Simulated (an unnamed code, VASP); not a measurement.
# Cross-check of BeSe between VASP and the unnamed code, part 2 of 2

Wanted: the spread between two codes on one cell, functional and k mesh. The cell is taken from a series of runs on this material, whose earlier steps may have relaxed, scaled, displaced or heated it; both programs get it as it stands.

VASP 6.6.1 and the unnamed code.

So far: The starting structure; VASP: zone-centre phonons, LDA.

### Step 3. The unnamed code: zone-centre phonons, LDA

Level of this step: the unnamed code beside VASP: Kohn-Sham DFT, plane waves, LDA (unnamed code).

The unnamed code runs on its default PAW (the set named soft_2) files.

The same cell, functional (in two slightly different forms) and mesh now go to the unnamed code, which takes its cutoff from its data sets.

Input file input.yaml:

```yaml
crystal:
  lattice:
    - [0.0, 2.5407322539, 2.5407322539]
    - [2.5407322539, 0.0, 2.5407322539]
    - [2.5407322539, 2.5407322539, 0.0]
  atoms:
    - { symbol: Be, position: [0.0, 0.0, 0.0] }
    - { symbol: Se, position: [0.25, 0.25, 0.25] }
kpoints:
  mp_grid: { grid: [12, 12, 12] }
hamiltonian:
  xc: lda
scf:
  occupations: { method: fixed }
output:
  eigenvalues: true
phonons:
  method: dfpt
  dielectric: true
  rigid_motions: translations
  qmesh: [4, 4, 4]
  temperatures: { t_max: 1000, t_step: 50 }
  qpath:
    path:
      - [[0.0, 0.0, 0.0], [-0.5, -0.5, 0.0], [-0.375, -0.375, 0.25]]
      - [[-0.375, 0.0, 0.375], [0.0, 0.0, 0.0], [0.0, 0.0, 0.5], [-0.5, -0.25, 0.25], [-0.5, -0.5, 0.0]]
    npoints: 10
```

Launch:

```
dft run input.yaml --threads 4 --pin off --max-ram 8192MiB --backend cpu --events-out ev --progress --plain --runs-dir out
```

Numbers of over 12 decimals in the logs are rounded to 6 here.

Log:

```text
Warning: phonons: the dynamical matrix that this run interpolates holds no multipole term above the dipole-dipole one, and a site of this crystal is no centre of inversion, so its interpolated transverse optical and acoustic branches and sound speeds can stay off near Gamma, and the density of states and the thermodynamics with them. What a run solves at a wave vector of phonons.qpoints, Gamma apart, where the deck admits one, is free of this, and under fd what a larger phonons.supercell samples
Engine: dft, aarch64-unknown-linux-gnu
Pseudopotentials: kind: paw
Pseudopotential: Be, paw, valence charge 2, recommended cutoff 420 eV (normal), Be.paw
Pseudopotential: Se, paw, valence charge 16, recommended cutoff 420 eV (normal), Se.paw
Functional definition: SPW92
  exchange = slater_x
  correlation = pw_c
Crystal: 2 atoms, lattice volume = 32.802 Å³
Basis set: ecut = 420 eV, 645 PW (Γ), exchange–correlation on 50×50×50 points (8 copies of the dense FFT grid, shifted against one another)
Bands: 13, of which v1, the nominal top of the filled ones, is band 9 counted from 1 (8 counted from 0)
Symmetry: 24 space group operations
k-points: 280 of 1728 (irreducible under 4 space group operations, time reversal used)
Non-local potential: Be, projectors of the file, l = 0: 2, l = 1: 2, l = 2: 1
Non-local potential: Se, projectors of the file, l = 0: 2, l = 1: 2, l = 2: 3, l = 3: 1
PAW form: soft (Blöchl's): semilocal exchange-correlation on the pseudo side does not see the compensation charge
PAW frozen core: Be, regenerated for the run's functional, and the local potential with it (the file was generated under x = pbe(κ = 0.804, μ = 0.219515), c = pbe(β = 0.066725))
PAW frozen core: Se, regenerated for the run's functional, and the local potential with it (the file was generated under x = pbe(κ = 0.804, μ = 0.219515), c = pbe(β = 0.066725))
PAW one-centre angular grid: Be, 110 points (default); XC on 64 Gauss nodes
PAW one-centre angular grid: Se, 590 points (default); XC on 64 Gauss nodes
Initial density: superposition of atomic densities (neutral atoms: chi_scale 0, normalization atom), corrected by the library's trained network
Initial wavefunctions: pseudopotential atomic-orbital guess
Functional: x = slater, c = lda
SCF iter   1: F=—  HF=-5473.137597 eV  |F-HF|=—  |Δ(HF+E_count)|=         —  Δρ=4.60e-3  dr2=3.71e-3  ethr=1.77e-3  ⟨swp⟩=4.9  Hψ=19170  notcnv=0  defer=491
preconditioner: auto → none  [insulator: Δε(μ)=2.423 eV  Ē_g=12.306 eV  n_scr=8 (ndim 8)  ℏωp=18.3 eV  f_vac=0.010  ε∞_Penn≈3.2]
SCF iter   2: F=—  HF=-5473.136576 eV  |F-HF|=—  |Δ(HF+E_count)|=   1.02e-3  Δρ=1.77e-3  dr2=4.50e-4  ethr=2.06e-5  ⟨swp⟩=2.2  Hψ=6625  notcnv=0  defer=546
SCF iter   3: F=—  HF=-5473.136518 eV  |F-HF|=—  |Δ(HF+E_count)|=   5.82e-5  Δρ=6.91e-4  dr2=7.74e-5  ethr=2.50e-6  ⟨swp⟩=2.0  Hψ=6734  notcnv=0  defer=546
SCF iter   4: F=—  HF=-5473.136496 eV  |F-HF|=—  |Δ(HF+E_count)|=   2.15e-5  Δρ=1.35e-4  dr2=2.59e-6  ethr=4.30e-7  ⟨swp⟩=3.0  Hψ=6234  notcnv=0  defer=165
SCF iter   5: F=—  HF=-5473.136497 eV  |F-HF|=—  |Δ(HF+E_count)|=   4.95e-7  Δρ=7.33e-6  dr2=1.58e-8  ethr=1.44e-8  ⟨swp⟩=1.0  Hψ=3640  notcnv=0
SCF iter   6: F=—  HF=-5473.136496 eV  |F-HF|=—  |Δ(HF+E_count)|=   5.01e-7  Δρ=1.26e-6  dr2=4.65e-10  ethr=8.76e-11  ⟨swp⟩=2.0  Hψ=6160  notcnv=0
SCF iter   7: F=-5473.136496 eV  HF=-5473.136496 eV  |F-HF|=1.82e-12  |Δ(HF+E_count)|=  2.57e-10  Δρ=7.22e-8  dr2=1.04e-12  ethr=1.00e-12  ⟨swp⟩=5.6  Hψ=15129  notcnv=0
SCF 1 converged in 7 iterations: F = -5473.136496 eV  dr2 = 1.04e-12
  greatest PAW one-centre occupation: 1.000 electrons in one spin orbital (limit 2), on the Se atom at site 1 (counted from 0), in its partial waves of l = 2
NSCF: frozen V_eff on 1 k-points
DFPT response loops at Γ: preconditioner auto → none (the input reference at scf.mixing.eps_inf says where Resta's filter doesn't serve); β = 0.50; Broyden in place of MSR1
── the response to a field inside a basis, on 12×12×12 k-points: an SCF that follows is theirs, and a resumed run solves both again ──
Bands: 10, of which v1, the nominal top of the filled ones, is band 9 counted from 1 (8 counted from 0)
k-points: 182 of 1728 (irreducible under 6 space group operations, time reversal used)
Initial density: handed on by an earlier stage of this run
Initial wavefunctions: pseudopotential atomic-orbital guess (no wavefunctions were taken with the density)
Eigensolver: Dense (182 Hₖ)
SCF iter   1: F=—  HF=-5473.135658 eV  |F-HF|=—  |Δ(HF+E_count)|=         —  Δρ=1.06e-4  dr2=5.99e-7  ethr=1.00e-1
preconditioner: auto → none  [insulator: Δε(μ)=2.518 eV  Ē_g=9.958 eV  n_scr=8 (ndim 8)  ℏωp=18.3 eV  f_vac=0.005  ε∞_Penn≈4.4]
SCF iter   2: F=—  HF=-5473.135658 eV  |F-HF|=—  |Δ(HF+E_count)|=   5.69e-7  Δρ=5.81e-5  dr2=2.70e-7  ethr=3.33e-9
SCF iter   3: F=-5473.135658 eV  HF=-5473.135658 eV  |F-HF|=2.90e-9  |Δ(HF+E_count)|=   1.71e-7  Δρ=1.84e-5  dr2=3.49e-8  ethr=1.50e-9
SCF 1 converged in 3 iterations: F = -5473.135658 eV  dr2 = 3.49e-8
DFPT response loops at Γ: mixed as the last ones told, above
NSCF: frozen V_eff on 72 k-points
NSCF: frozen V_eff on 1872 k-points
DFPT response loops at q = (0, 0, 0.25) (fractional): mixed as the last ones told, above
NSCF: frozen V_eff on 952 k-points
[...]
E sigma→0 (E₀):  -5473.136496 eV
Fermi energy:    7.216899 eV
--- Per-component energies (eV) ---
  E_band       = -382.552752
  E_kinetic    = 141.063842
  E_local      = -2496.956271  (includes V_loc(G=0)·N_el)
  E_nonlocal   = -585.182615
  E_hartree    = 1232.861423
  E_xc         = -123.937462
  E_vxc        = -120.327983  (∫ρ·V_xc dr)
  E_paw        = -1881.501491  (= ΣΔE_a)
  E_vpaw       = 213.127984  (= ΣTr[D̂ρ^β])
  E_aug_tail   = -0.000583  (compensation charges beyond the density's cutoff)
  E_ewald      = -1761.730989
  E_core_change = 2.247649  (= ΣΔE_core)
  E_smearing   = -0.000000  (= −TS)
  E_closure    = 0.000000  (closes the sum)
  Σ components = -5473.136496   (vs F -5473.136496, Δ=0.00e0)
--- Band table (eV; the first three rows and the last of 280) ---
  k-point 0: bands = [... 5 lower, -6.8630, 7.2169, 7.2169, 7.2169, 11.6514, 12.1687, 12.1687, 12.1687]
  k-point 1: bands = [... 5 lower, -6.7908, 6.5133, 7.1097, 7.1097, 11.7694, 12.3453, 12.3453, 12.7732]
  k-point 2: bands = [... 5 lower, -6.5819, 5.1135, 6.8507, 6.8507, 11.7637, 12.7484, 12.7484, 14.2088]
  k-point 279: bands = [... 5 lower, -4.9149, 2.7026, 3.1838, 3.7167, 13.2867, 14.3450, 14.4893, 15.4567]
--- Phonons (Γ-DFPT): 2 representative perturbations + reference, on 280 of 1728 k-points (Σ response iterations 6) ---
  k mesh reduced under 4 symmetry operations, with k and −k counted as one. Each operation leaves every solved perturbation unchanged. A smaller set is not considered because the run solves the response to a homogeneous field
  ASR residual: 1.620e-5 → 0.000e0 eV/Å²; symmetrization residual: 3.992e-7 eV/Å²
  ASR residual per site (eV/Å²): 5.07e-6 1.62e-5
  Γ frequencies (cm⁻¹): 0.00 0.00 0.00 521.98 521.98 521.98
  ε∞ (high-frequency dielectric tensor):
        6.115467    -0.000000     0.000000
       -0.000000     6.115467     0.000000
        0.000000     0.000000     6.115467
  ε⁰ (static dielectric tensor: ions relaxed, cell fixed):
        7.614281     0.000000     0.000000
        0.000000     7.614281    -0.000000
        0.000000    -0.000000     7.614281
  ε⁰ − ε∞ (ionic part):
        1.498814     0.000000    -0.000000
        0.000000     1.498814    -0.000000
       -0.000000    -0.000000     1.498814
  softest optical mode at Γ: 521.98 cm⁻¹; the repairs (sum rule, projections) moved no ω² at Γ by more than (0.47 cm⁻¹)²
  Born effective charges Z* (e; rows j = field, columns β = displacement):
    site 0:
         1.48394   -0.00000   -0.00000
         0.00000    1.48394   -0.00000
         0.00000    0.00000    1.48394
    site 1:
        -1.48394    0.00000    0.00000
        -0.00000   -1.48394    0.00000
        -0.00000   -0.00000   -1.48394
  Z* charge neutrality: 1.775e-4 e pre-enforcement
  solved inside a basis spanned on kpoints, on 12×12×12 k-points, its susceptibility summed on 16×16×16: ε∞ is read to err by 1.6e-2, Z* by 1.7e-2 e (field_mesh: kpoints solves on kpoints); Z* is corrected for what the basis lacks
  optical modes at Γ without the LO–TO term, one row a degenerate level:
      ω (cm⁻¹)  modes    IR ((D/Å)²/amu)
        521.98      3            18.8417
  optical modes at Γ + LO–TO along q̂ = [1.0000, 0.0000, 0.0000]:
      ω (cm⁻¹)  modes    IR ((D/Å)²/amu)
        521.98      2            12.5611
        582.44      1             6.2806
  optical modes at Γ + LO–TO along q̂ = [0.0000, 1.0000, 0.0000]:
      ω (cm⁻¹)  modes    IR ((D/Å)²/amu)
        521.98      2            12.5611
        582.44      1             6.2806
  optical modes at Γ + LO–TO along q̂ = [0.0000, 0.0000, 1.0000]:
      ω (cm⁻¹)  modes    IR ((D/Å)²/amu)
        521.98      2            12.5611
        582.44      1             6.2806
--- Phonons (arbitrary-q DFPT): 8 irreducible q on the 4×4×4 mesh ---
  q = [0.0000, 0.0000, 0.0000] (star 1, of the zone-centre solve; hermiticity 9.85e-8, symmetrization 5.97e-13): -0.00 0.00 0.00 521.98 521.98 521.98
  q = [0.0000, 0.0000, 0.2500] (star 8, 2 solved perturbations on 936 of 1728 k-point pairs; hermiticity 5.79e-8, symmetrization 1.09e-12): 77.53 77.53 159.94 512.24 512.24 580.43
  q = [0.0000, 0.0000, -0.5000] (star 4, 2 solved perturbations on 476 of 1728 k-point pairs; hermiticity 5.02e-8, symmetrization 2.60e-13): 99.20 99.20 221.98 510.19 510.19 579.73
  q = [0.0000, 0.2500, 0.2500] (star 6, 4 solved perturbations in 1608 linear systems a pass and spin channel, the states on 510 of 1728 k-point pairs; hermiticity 7.95e-8, symmetrization 1.79e-13): 107.54 107.54 161.89 494.47 494.47 599.03
  q = [0.0000, 0.2500, -0.5000] (star 24, 4 solved perturbations in 5328 linear systems a pass and spin channel, the states on 1728 of 1728 k-point pairs; hermiticity 4.07e-8, symmetrization 4.20e-13): 125.57 159.68 204.78 490.71 498.06 572.96
  q = [0.0000, 0.2500, -0.2500] (star 12, 4 solved perturbations in 2892 linear systems a pass and spin channel, the states on 936 of 1728 k-point pairs; hermiticity 5.54e-8, symmetrization 3.10e-13): 111.93 157.75 189.86 501.74 509.98 551.73
  q = [0.0000, -0.5000, -0.5000] (star 3, 4 solved perturbations in 886 linear systems a pass and spin channel, the states on 280 of 1728 k-point pairs; hermiticity 1.52e-8, symmetrization 3.63e-13): 139.04 139.04 223.53 479.20 479.20 621.97
  q = [0.2500, -0.5000, -0.2500] (star 6, 4 solved perturbations in 1544 linear systems a pass and spin channel, the states on 510 of 1728 k-point pairs; hermiticity 8.40e-8, symmetrization 2.02e-12): 163.57 174.65 198.27 480.20 515.61 543.66
  sum rule: each row above includes the acoustic sum rule's correction from the zone centre's row sums; it moved no ω² by more than (0.39 cm⁻¹)²
  mesh force constants: q→R imaginary residual 1.41e-18; ASR residual 1.620e-5 → 0.000e0 eV/Å²; symmetrization residual 5.329e-15 eV/Å²
  interpolated dispersion: 63 rows × 6 modes
  density of states and harmonic sums: on the 24×24×24 q-mesh, interpolated from the force constants of a 4×4×4 supercell (with the dipole–dipole term)
  largest difference from the sums on the solved wave vectors: F 1.04e-2 eV, S 1.45e-5 and C_V 4.01e-6 eV/K
  zero-point energy: 0.125165 eV/cell   skipped modes (ω ≤ 0): 3   left out of the sums: 3.62e-5 of the cell's modes: C_V's classical limit lies that fraction below 3 k_B per atom; for a crystal, a wire or a layer, F and S can be off by more, and a phonons.interpolated_qmesh denser along its periods is the remedy for the sampling
[key lines of the parts left out:]
SCF converged after 7 iterations
Free energy (F): -5473.136496 eV
```

The job ended after 2.5 min (4 threads of Arm Neoverse V2, shared host; peak memory 1.9 GiB).

### Step 4. Side by side

Known differences besides the potentials themselves: the two LDA forms differ slightly; fixed occupations in the unnamed code, narrow Gaussian smearing in VASP; VASP's run holds the zone centre alone; VASP's response is taken on the typed mesh, the unnamed code refines its own for the field response alone; the data sets hold 18 valence electrons in the unnamed code (on its default PAW (the set named soft_2) files) and 8 in VASP; the cutoff is 420 eV in the unnamed code and 600 eV in VASP; VASP's log shows a relativistic correction to its local exchange, the unnamed code's none. Total energies have different zeros and are not compared.

Compared:

| quantity | unnamed code | VASP | difference |
| --- | --- | --- | --- |
| ε∞ xx | 6.12 | 6.12 | -0.11 % |
| ε∞ yy | 6.12 | 6.12 | -0.11 % |
| ε∞ zz | 6.12 | 6.12 | -0.11 % |
| Born charge of Be1 (mean of the diagonal) (e) | 1.48 | 1.48 | +0.01 |
| Born charge of Se2 (mean of the diagonal) (e) | -1.48 | -1.48 | -0.01 |
| optical mode 1 to 3 (cm⁻¹) | 522.0 | 523.1 | -0.21 % |

Modes are paired by rising frequency, not by their patterns, so a pair may set unlike modes beside each other; they are those without the splitting of longitudinal modes.

### Step 5. Summary of results

```
r.m.s. difference of the optical zone-centre modes, each program's sorted by frequency (zone-centre phonons, LDA) : 1.1 cm⁻¹
```

In words: The r.m.s. difference of the optical zone-centre modes, each program's sorted by frequency is 1.1 cm⁻¹ (zone-centre phonons, LDA). The data sets hold unlike numbers of valence electrons (18 in the unnamed code and 8 in VASP), so part of the differences may come from the potentials. Such differences can come from data sets, numerical settings and the points named under the comparisons, not from the functional's error against experiment.

[Lines on the potential files, build, host, timing and source positions are cut from VASP's logs without a mark.]

[Logs are printed without paths, hosts, clocks, repeated set-up lines and the standing remarks that a program may print on its own settings, such as how far it seeks lower states.]

[Hosts, paths, dates, database ids (printed as entryN), source tags and the programs' standing remarks are cut or masked in the printed files.]

[VASP runs that did not converge can be left out without a line of their own.]
